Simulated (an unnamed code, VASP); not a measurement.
**ZnPS3 in two plane-wave programs**

Wanted: the spread between two codes on one cell, functional and k mesh. The cell is taken from a series of runs on this material, whose earlier steps may have relaxed, scaled, displaced or heated it; both programs get it as it stands.

Program: the unnamed code. Level of theory: plane waves, with VASP 6.6.1 beside it; LDA and r2SCAN. Results are calculated unless marked as measured.

### 1. The structure

The structure is monoclinic, space group C2/m (No. 12). The conventional cell has a = 5.848 Å, b = 10.137 Å, c = 6.591 Å, α = 90.00°, β = 107.04°, γ = 90.00°. Nearest to Zn lie 6 S at 2.50 to 2.51 Å. P has 3 S at 2.03 Å and 1 P at 2.19 Å nearest. Nearest to S lie 1 P at 2.03 Å and 2 Zn at 2.50 Å. Nearest to S lie 1 P at 2.03 Å and 2 Zn at 2.51 Å. Farther neighbours and most contacts between anions are not listed.

### 2. The unnamed code: single point, LDA

The unnamed code runs on its default PAW (the set named soft_2) files.

With cell and atoms fixed, the geometry can't cause a difference; cores, projectors, grids and the points listed under the comparison can.

Input file input.yaml:

```yaml
crystal:
  lattice:
    - [2.9241439516, -5.0686337764, 0.0002131003]
    - [2.9241439516, 5.0686337764, 0.0002131003]
    - [-1.9314010456, 0.0, 6.30138264]
  atoms:
    - { symbol: Zn, position: [0.6674819479, 0.3325180521, 0.0] }
    - { symbol: Zn, position: [0.3325180521, 0.6674819479, 0.0] }
    - { symbol: P, position: [0.9420357264, 0.9420357264, 0.8265338672] }
    - { symbol: P, position: [0.0579642736, 0.0579642736, 0.1734661328] }
    - { symbol: S, position: [0.5801548021, 0.9164201668, 0.7487598531] }
    - { symbol: S, position: [0.0835798332, 0.4198451979, 0.2512401469] }
    - { symbol: S, position: [0.7465943414, 0.7465943414, 0.2505942246] }
    - { symbol: S, position: [0.2534056586, 0.2534056586, 0.7494057754] }
    - { symbol: S, position: [0.4198451979, 0.0835798332, 0.2512401469] }
    - { symbol: S, position: [0.9164201668, 0.5801548021, 0.7487598531] }
kpoints:
  mp_grid: { grid: [6, 6, 4] }
  band_path:
    path:
      - [[0.0, 0.0, 0.0], [-0.5, 0.5, 0.0], [-0.5, 0.5, 0.5], [0.0, 0.0, 0.5], [0.0, 0.0, 0.0]]
      - [[-0.5, 0.0, 0.5], [0.0, 0.0, 0.0], [-0.5, 0.0, 0.0]]
    npoints: 10
hamiltonian:
  xc: lda
scf:
  occupations: { method: fermi_dirac, width: 0.02 }
  n_extra_bands: 7
output:
  eigenvalues: true
  forces: true
  stress: true
  write_density: true
  write_potential: true
  elf: true
  volumetric_format: npy
```

On the command line:

```
$ dft run input.yaml --threads 8 --pin off --max-ram 55296MiB --backend cuda --events-out ev --progress --plain --runs-dir out --devices 1 --max-vram 24GiB
```

Numbers of over 12 decimals in the logs are rounded to 6 here.

The log of the run:

```text
scf.n_extra_bands = 7 over 35 filled bands (N_el = 70.0): the run solves 42 bands
GPUs: using 1 of 1 available (devices: 1).
Engine: dft, x86_64-unknown-linux-gnu
Pseudopotentials: kind: paw
Pseudopotential: Zn, paw, valence charge 12, recommended cutoff 420 eV (normal), Zn.paw
Pseudopotential: P, paw, valence charge 5, recommended cutoff 420 eV (normal), P.paw
Pseudopotential: S, paw, valence charge 6, recommended cutoff 420 eV (normal), S.paw
Functional definition: SPW92
  exchange = slater_x
  correlation = pw_c
device memory: the entry about to start is reckoned to put 5.2 GiB on a device that reports 78.6 GiB free (of which the cap on the GPU budget leaves the run 24.0 GiB)
GPU FFT provider: cuFFT
GPU libraries: cuBLAS 13.8.2, cuFFT 12.4.0, cuSOLVER 12.3.4
Crystal: 10 atoms, lattice volume = 186.795 Å³
Basis set: ecut = 420 eV, 3641 PW (Γ)
Bands: 42, of which v1, the nominal top of the filled ones, is band 35 counted from 1 (34 counted from 0)
Symmetry: 4 space group operations
Space group: C2/m (ITA 12), of the structure as read, at distance tolerance 5.7e-5 Å
k-points: 47 of 144
Non-local potential: Zn, projectors of the file, l = 0: 2, l = 1: 2, l = 2: 3, l = 3: 1
Non-local potential: P, projectors of the file, l = 0: 2, l = 1: 2, l = 2: 2
Non-local potential: S, projectors of the file, l = 0: 2, l = 1: 2, l = 2: 2
PAW form: soft (Blöchl's): semilocal exchange-correlation on the pseudo side does not see the compensation charge
PAW frozen core: Zn, regenerated for the run's functional, and the local potential with it (the file was generated under x = pbe(κ = 0.804, μ = 0.219515), c = pbe(β = 0.066725))
PAW frozen core: P, regenerated for the run's functional, and the local potential with it (the file was generated under x = pbe(κ = 0.804, μ = 0.219515), c = pbe(β = 0.066725))
PAW frozen core: S, regenerated for the run's functional, and the local potential with it (the file was generated under x = pbe(κ = 0.804, μ = 0.219515), c = pbe(β = 0.066725))
PAW one-centre angular grid: Zn, 590 points (default); XC on 64 Gauss nodes
PAW one-centre angular grid: P, 110 points (default); XC on 64 Gauss nodes
PAW one-centre angular grid: S, 110 points (default); XC on 64 Gauss nodes
Initial density: superposition of atomic densities (neutral atoms: chi_scale 0, normalization atom), corrected by the library's trained network
Initial wavefunctions: pseudopotential atomic-orbital guess
GPU buffer pool allocated for 72000 grid points (all kernels)
GPU transforms: local potential and band sums: pruned to the plane-wave sphere, on 40×40×45
Functional: x = slater, c = lda
SCF iter   1: F=—  HF=-13165.905130 eV  |F-HF|=—  |Δ(HF+E_count)|=         —  Δρ=6.30e-3  dr2=5.98e-2  ethr=1.77e-3  ⟨swp⟩=11.3  Hψ=11471  notcnv=0
preconditioner: auto → Resta (q_TF=auto, 2.317 Å⁻¹)  ε∞=6.6  [insulator: Δε(μ)=1.940 eV  Ē_g=9.609 eV  σ=0.020 eV  W_gap=1.00  n_scr=38 (ndim 8)  ℏωp=22.7 eV  f_vac=0.015  D(μ)=0.00/eV (n_scr^D=0)  ε∞_Penn≈6.6]
SCF iter   2: F=—  HF=-13165.890860 eV  |F-HF|=—  |Δ(HF+E_count)|=   1.43e-2  Δρ=3.18e-3  dr2=1.69e-2  ethr=8.54e-5  ⟨swp⟩=2.1  Hψ=3784  notcnv=0  defer=118
SCF iter   3: F=—  HF=-13165.888212 eV  |F-HF|=—  |Δ(HF+E_count)|=   2.65e-3  Δρ=1.86e-3  dr2=3.85e-3  ethr=2.41e-5  ⟨swp⟩=2.9  Hψ=3415  notcnv=0  defer=141
SCF iter   4: F=—  HF=-13165.886165 eV  |F-HF|=—  |Δ(HF+E_count)|=   2.05e-3  Δρ=3.31e-4  dr2=3.14e-4  ethr=5.49e-6  ⟨swp⟩=2.0  Hψ=3288  notcnv=0  defer=141
SCF iter   5: F=—  HF=-13165.886167 eV  |F-HF|=—  |Δ(HF+E_count)|=   2.16e-6  Δρ=1.40e-4  dr2=5.24e-5  ethr=4.48e-7  ⟨swp⟩=2.5  Hψ=3807  notcnv=0  defer=93
SCF iter   6: F=—  HF=-13165.886085 eV  |F-HF|=—  |Δ(HF+E_count)|=   8.15e-5  Δρ=4.64e-5  dr2=7.05e-6  ethr=7.48e-8  ⟨swp⟩=2.0  Hψ=3088  notcnv=0  defer=93
SCF iter   7: F=—  HF=-13165.886086 eV  |F-HF|=—  |Δ(HF+E_count)|=   1.25e-6  Δρ=9.50e-6  dr2=2.41e-7  ethr=1.01e-8  ⟨swp⟩=2.4  Hψ=3428  notcnv=0  defer=93
SCF iter   8: F=-13165.886087 eV  HF=-13165.886087 eV  |F-HF|=1.19e-8  |Δ(HF+E_count)|=   9.61e-8  Δρ=2.66e-6  dr2=2.22e-8  ethr=1.43e-10  ⟨swp⟩=16.8  Hψ=18353  notcnv=0
SCF 1 converged in 8 iterations: F = -13165.886087 eV  dr2 = 2.22e-8
  Residual-converged pass: ⟨swp⟩=1.0  Hψ=2162  notcnv=0  max |occ|·‖R‖ = 7.1e-9 eV (tolerance 1.0e-8 eV)  dr2=2.22e-8  dr2_onsite=1.32e-9  max |Δocc| = 0.0e0
  greatest PAW one-centre occupation: 0.988 electrons in one spin orbital (limit 2), on the Zn atom at site 0 (counted from 0), in its partial waves of l = 2
device memory: the entry about to start is reckoned to put 5.3 GiB on a device that reports 78.6 GiB free (of which the cap on the GPU budget leaves the run 24.0 GiB)
NSCF: frozen V_eff on 62 k-points, pencils in batches of 32, up to order 188
SCF converged after 8 iterations
Free energy (F): -13165.886087 eV
Harris-Foulkes:  -13165.886087 eV  (|F-HF|=1.19e-8)
Internal energy: -13165.886087 eV  (E = F + TS)
E sigma→0 (E₀):  -13165.886087 eV
Fermi energy:    7.315474 eV
--- Per-component energies (eV) ---
  E_band       = 7.333246
  E_kinetic    = 1057.398839
  E_local      = -5443.554769  (includes V_loc(G=0)·N_el)
  E_nonlocal   = 1485.180130
  E_hartree    = 2260.320746
  E_xc         = -973.565199
  E_vxc        = -758.792547  (∫ρ·V_xc dr)
  E_paw        = -8009.912722  (= ΣΔE_a)
  E_vpaw       = -853.535810  (= ΣTr[D̂ρ^β])
  E_aug_tail   = -0.000723  (compensation charges beyond the density's cutoff)
  E_ewald      = -3546.020558
  E_core_change = 4.268171  (= ΣΔE_core)
  E_smearing   = -0.000000  (= −TS)
  E_closure    = -0.000000  (closes the sum)
  Σ components = -13165.886087   (vs F -13165.886087, Δ=0.00e0)
--- Forces (eV/Å), atoms counted from 1 ---
  atom   1  Zn    -0.00000000     0.00336029     0.00000000
  atom   2  Zn     0.00000000    -0.00336029    -0.00000000
  atom   3  P     -0.00429885     0.00000000    -0.00364675
  atom   4  P      0.00429885    -0.00000000     0.00364675
  atom   5  S      0.00196449     0.00524689    -0.00338139
  atom   6  S     -0.00196449     0.00524689     0.00338139
  atom   7  S     -0.00046759     0.00000000     0.00070763
  atom   8  S      0.00046759    -0.00000000    -0.00070763
  atom   9  S     -0.00196449    -0.00524689     0.00338139
  atom  10  S      0.00196449    -0.00524689    -0.00338139
  max |Σ_I F_I| component: 0.00e0 eV/Å
--- Stress (GPa, compression-positive) ---
        0.025608      -0.000000      -0.004258
       -0.000000      -0.009920       0.000000
       -0.004258       0.000000      -0.012970
  P = ⅓ Tr σ = 0.0009 GPa (0.009 kbar)
--- Band table (eV; the first three rows and the last of 47) ---
  k-point 0: bands = [... 31 lower, 5.2864, 5.3716, 5.7874, 5.8382, 8.2936, 9.4092, 9.5147, 9.8313, ... 3 higher]
  k-point 1: bands = [... 31 lower, 5.2866, 5.2873, 5.8428, 5.8565, 8.5700, 9.4551, 9.8115, 9.8369, ... 3 higher]
  k-point 2: bands = [... 31 lower, 5.2191, 5.2978, 5.8544, 5.9189, 8.7757, 9.4020, 9.6527, 9.7602, ... 3 higher]
  k-point 46: bands = [... 31 lower, 4.4778, 5.2274, 5.6937, 5.7916, 8.9628, 9.1378, 9.4834, 9.7070, ... 3 higher]
```

It took 2.4 s on 1 × NVIDIA H100 80GB HBM3 with 8 threads of AMD EPYC 7R13 (Zen 3), shared host; peak memory 1.1 GiB.

### 3. VASP: single point, LDA

The same cell, functional (in two slightly different forms), mesh and smearing now go to VASP, with its own data sets.

Lines of VASP's logs that name or quote its potential files are left out.

Input file INCAR:

```
SYSTEM = ZnPS3
PREC = Accurate
ENCUT = 500
EDIFF = 1E-06
NELM = 120
ISMEAR = -1
SIGMA = 0.02
LREAL = .FALSE.
ALGO = Normal
GGA = PW92
NBANDS = 45
LORBIT = 11
LWAVE = .FALSE.
LCHARG = .FALSE.
ISIF = 2
LASPH = .TRUE.
GGA_COMPAT = .FALSE.
EFERMI = MIDGAP
KPAR = 2
```

Input file POSCAR:

```
ZnPS3
1.0
    2.9241439516     -5.0686337764      0.0002131003
    2.9241439516      5.0686337764      0.0002131003
   -1.9314010456      0.0000000000      6.3013826400
Zn P S
2 2 6
Direct
    0.6674819479      0.3325180521      0.0000000000
    0.3325180521      0.6674819479      0.0000000000
    0.9420357264      0.9420357264      0.8265338672
    0.0579642736      0.0579642736      0.1734661328
    0.5801548021      0.9164201668      0.7487598531
    0.0835798332      0.4198451979      0.2512401469
    0.7465943414      0.7465943414      0.2505942246
    0.2534056586      0.2534056586      0.7494057754
    0.4198451979      0.0835798332      0.2512401469
    0.9164201668      0.5801548021      0.7487598531
```

Input file KPOINTS:

```
Automatic mesh
0
Gamma
6 6 4
0 0 0
```

The projector-augmented-wave data sets are Zn, P and S (LDA family, release 64).

On the command line:

```
$ mpirun -np 2 vasp_std
```

The log of the run:

```text
[banner, memory and clock lines left out]
running    2 mpi-ranks, on    1 nodes
 distrk:  each k-point on    1 cores,    2 groups
 distr:  one band on    1 cores,    1 groups

 POSCAR found type information on POSCAR ZnP S
 POSCAR found :  3 types and      10 ions
|                                                                             |
|               ----> ADVICE to this user running VASP <----                  |
|                                                                             |
|     You enforced a specific xc type in the INCAR file but a different       |
|     [... a line on the potential file left out ...]
|     I HOPE YOU KNOW WHAT YOU ARE DOING!                                     |
|                                                                             |

 LDA part: xc-table for (Slater(with rela. corr.)+PW92), standard interpolation
 POSCAR, INCAR and KPOINTS ok, starting setup
 FFT: planning ... GRIDC
 FFT: planning ... GRID_SOFT
 FFT: planning ... GRID
 WAVECAR not read
 entering main loop
       N       E                     dE             d eps       ncg     rms          rms(c)
DAV:   1     0.546096441882E+03    0.54610E+03   -0.29834E+04  4230   0.155E+03
DAV:   2     0.247343895143E+02   -0.52136E+03   -0.49855E+03  4534   0.363E+02
DAV:   3    -0.467765391037E+02   -0.71511E+02   -0.70061E+02  4890   0.135E+02
DAV:   4    -0.497809186762E+02   -0.30044E+01   -0.29736E+01  5260   0.287E+01
DAV:   5    -0.498527476369E+02   -0.71829E-01   -0.71657E-01  5173   0.452E+00    0.245E+01
DAV:   6    -0.484011272423E+02    0.14516E+01   -0.28303E+00  6331   0.361E+01    0.161E+01
DAV:   7    -0.483177452903E+02    0.83382E-01   -0.27715E+00  4728   0.717E+00    0.263E+00
DAV:   8    -0.482701217199E+02    0.47624E-01   -0.20112E-01  5328   0.257E+00    0.156E+00
DAV:   9    -0.482658666258E+02    0.42551E-02   -0.46274E-02  5696   0.168E+00    0.491E-01
DAV:  10    -0.482658645425E+02    0.20833E-05   -0.29012E-03  5863   0.722E-01    0.198E-01
DAV:  11    -0.482658794928E+02   -0.14950E-04   -0.59638E-04  6072   0.270E-01    0.446E-02
DAV:  12    -0.482658810829E+02   -0.15901E-05   -0.71072E-05  5439   0.759E-02    0.214E-02
DAV:  13    -0.482658796369E+02    0.14460E-05   -0.12218E-05  6005   0.450E-02    0.136E-02
DAV:  14    -0.482658796077E+02    0.29228E-07   -0.25231E-06  3450   0.217E-02
   1 F= -.48265880E+02 E0= -.48265880E+02  d E =0.000000E+00
```

OUTCAR, selected parts (step 3):

```text
ion  position               nearest neighbor table
   1  0.667  0.333  0.000-   5 2.50   6 2.50   9 2.50  10 2.50   7 2.51   8 2.51
   2  0.333  0.667  0.000-   9 2.50  10 2.50   5 2.50   6 2.50   7 2.51   8 2.51
   3  0.942  0.942  0.827-   5 2.03  10 2.03   8 2.03   4 2.19
   4  0.058  0.058  0.173-   6 2.03   9 2.03   7 2.03   3 2.19
   5  0.580  0.916  0.749-   3 2.03   1 2.50   2 2.50
   6  0.084  0.420  0.251-   4 2.03   1 2.50   2 2.50
   7  0.747  0.747  0.251-   4 2.03   2 2.51   1 2.51
   8  0.253  0.253  0.749-   3 2.03   2 2.51   1 2.51
   9  0.420  0.084  0.251-   4 2.03   2 2.50   1 2.50
  10  0.916  0.580  0.749-   3 2.03   2 2.50   1 2.50

  LATTYP: Found a base centered monoclinic cell.
 ALAT       =     5.8482879187
 B/A-ratio  =     1.7333735434
 C/A-ratio  =     1.1269504758
 COS(beta)  =    -0.2929784061

 Subroutine GETGRP returns: Found  4 space group operations
 (whereof  4 operations were pure point group operations)

The static configuration has the point symmetry C_2h.

 Found     47 irreducible k-points:

   k-points           NKPTS =     47   k-points in BZ     NKDIM =     47   number of bands    NBANDS=     45

   dimension x,y,z NGX =    48 NGY =   48 NGZ =   48
   dimension x,y,z NGXF=    96 NGYF=   96 NGZF=   96

   ENCUT  =  500.0 eV  36.75 Ry    6.06 a.u.  10.67 10.67 12.02*2*pi/ulx,y,z

   NELECT =      70.0000    total number of electrons

 k-points in reciprocal lattice and weights: Automatic mesh
   0.00000000  0.00000000  0.00000000       0.007
   0.16666667  0.00000000  0.00000000       0.028
   0.33333333  0.00000000  0.00000000       0.028
   0.50000000 -0.00000000  0.00000000       0.014
   0.16666667  0.16666667  0.00000000       0.014
   0.33333333  0.16666667  0.00000000       0.028
   0.50000000  0.16666667  0.00000000       0.028
  -0.33333333  0.16666667  0.00000000       0.028
  -0.16666667  0.16666667  0.00000000       0.014
[...]
-0.33333333  0.33333333  0.50000000       0.014
   0.50000000  0.50000000  0.50000000       0.007

 average (electrostatic) potential at core
       1 -35.6243       2 -35.6243       3 -86.8777       4 -86.8777       5 -87.5415
       6 -87.5415       7 -87.5540       8 -87.5540       9 -87.5415      10 -87.5415

 E-fermi :   5.1216

 k-point     1 :       0.0000    0.0000    0.0000
  band No.  band energies     occupation
    ...
     31       2.6519      2.00000
     32       3.0897      2.00000
     33       3.1743      2.00000
     34       3.5877      2.00000
     35       3.6387      2.00000
     36       6.1331      0.00000
     37       7.2459      0.00000
     38       7.3362      0.00000
     39       7.6520      0.00000
     40       7.8910      0.00000
    ...

 k-point     2 :       0.1667    0.0000    0.0000
  band No.  band energies     occupation
    ...
     31       2.6093      2.00000
     32       2.8999      2.00000
     33       2.9958      2.00000
     34       3.2475      2.00000
     35       3.5086      2.00000
     36       6.6659      0.00000
     37       7.4036      0.00000
     38       7.5944      0.00000
     39       7.6354      0.00000
     40       7.8206      0.00000
    ...

 k-point     3 :       0.3333    0.0000    0.0000
  band No.  band energies     occupation
    ...
     31       2.6377      2.00000
     32       2.8232      2.00000
     33       3.0362      2.00000
     34       3.3593      2.00000
     35       3.4213      2.00000
     36       7.0436      0.00000
     37       7.3024      0.00000
     38       7.3721      0.00000
     39       7.4364      0.00000
     40       7.9033      0.00000
    ...

  Total       -0.4959046     -0.5419937     -0.0946984      0.0000000      0.0000000     -0.0072346
  in kB       -4.2534716     -4.6487866     -0.8122470      0.0000000      0.0000000     -0.0620529
  external PRESSURE =      -3.2381684 kB  Pullay stress =       0.0000000 kB

  energy-cutoff  :      500.00
  volume of cell :      186.79
      direct lattice vectors                 reciprocal lattice vectors
     2.924143952 -5.068633776  0.000213100     0.170986395 -0.098645912  0.052408070
     2.924143952  5.068633776  0.000213100     0.170986395  0.098645912  0.052408070
    -1.931401046  0.000000000  6.301382640    -0.000011565  0.000000000  0.158691786

 POSITION                                       TOTAL-FORCE (eV/Angst)
 -----------------------------------------------------------------------------------
      2.92414     -1.69781      0.00021         0.000000      0.003277     -0.000000
      2.92414      1.69781      0.00021         0.000000     -0.003277     -0.000000
      3.91293      0.00000      5.20871        -0.004477      0.000000     -0.052909
      0.00396      0.00000      1.09310         0.004477      0.000000      0.052909
      2.93005      1.70441      4.71854         0.057832     -0.091529      0.013153
      0.98684      1.70441      1.58327        -0.057832     -0.091529     -0.013153
      3.88230      0.00000      1.57941         0.110375      0.000000     -0.015155
      0.03459      0.00000      4.72240        -0.110375      0.000000      0.015155
      0.98684     -1.70441      1.58327        -0.057832      0.091529     -0.013153
      2.93005     -1.70441      4.71854         0.057832      0.091529      0.013153
 -----------------------------------------------------------------------------------
    total drift:                               -0.000000     -0.000000      0.000000

  FREE ENERGIE OF THE ION-ELECTRON SYSTEM (eV)
  ---------------------------------------------------
  free  energy   TOTEN  =       -48.2658796077 eV

  energy  without entropy=      -48.2658796077  energy(sigma->0) =      -48.26587961

 total charge
# of ion       s       p       d       tot
------------------------------------------
    1        0.485   0.424   9.821  10.730
    2        0.485   0.424   9.821  10.730
    3        0.994   1.452   0.000   2.446
    4        0.994   1.452   0.000   2.446
    5        1.361   2.355   0.000   3.716
    6        1.361   2.355   0.000   3.716
    7        1.360   2.358   0.000   3.717
    8        1.360   2.358   0.000   3.717
    9        1.361   2.355   0.000   3.716
   10        1.361   2.355   0.000   3.716
--------------------------------------------------
tot         11.120  17.886  19.642  48.648

[... 3 further parts left out ...]
```

The gap is read on the k-mesh alone, so it is an upper bound where the band edges lie off the mesh.

### 4. Comparison

Known differences besides the potentials themselves: the cutoff is 420 eV in the unnamed code and 500 eV in VASP; VASP's log shows a relativistic correction to its local exchange, the unnamed code's none. Total energies have different zeros and are not compared.

Compared:

```
              quantity  unnamed  VASP  difference
        pressure (GPa)    0.00  -0.32       +0.32
gap on the k mesh (eV)   1.981  2.023      -0.042
```

Forces (eV/Å; atoms numbered as in POSCAR):

```
atom        unnamed x, y, z            VASP x, y, z
 Zn1    0.000, 0.003, 0.000     0.000, 0.003, 0.000
 Zn2   0.000, -0.003, 0.000    0.000, -0.003, 0.000
  P3  -0.004, 0.000, -0.004   -0.004, 0.000, -0.053
  P4    0.004, 0.000, 0.004     0.004, 0.000, 0.053
  S5   0.002, 0.005, -0.003    0.058, -0.092, 0.013
  S6   -0.002, 0.005, 0.003  -0.058, -0.092, -0.013
  S7    0.000, 0.000, 0.001    0.110, 0.000, -0.015
  S8   0.000, 0.000, -0.001    -0.110, 0.000, 0.015
  S9  -0.002, -0.005, 0.003   -0.058, 0.092, -0.013
 S10  0.002, -0.005, -0.003     0.058, 0.092, 0.013
```

The forces differ by 52 meV/Å r.m.s., where the r.m.s. force is 0.003 eV/Å in the unnamed code and 0.051 eV/Å in VASP: the atoms lie near their places of rest in the unnamed code, so a percentage would say little (all taken over all components). A gap on the mesh is an upper bound, since the band edges may lie between its points.

(Part 1 of 2 ends here.)

[Lines on the potential files, build, host, timing and source positions are cut from VASP's logs without a mark.]

[Logs are printed without paths, hosts, clocks, repeated set-up lines and the standing remarks that a program may print on its own settings, such as how far it seeks lower states.]

[Hosts, paths, dates, database ids (printed as entryN), source tags and the programs' standing remarks are cut or masked in the printed files.]

[VASP runs that did not converge can be left out without a line of their own.]
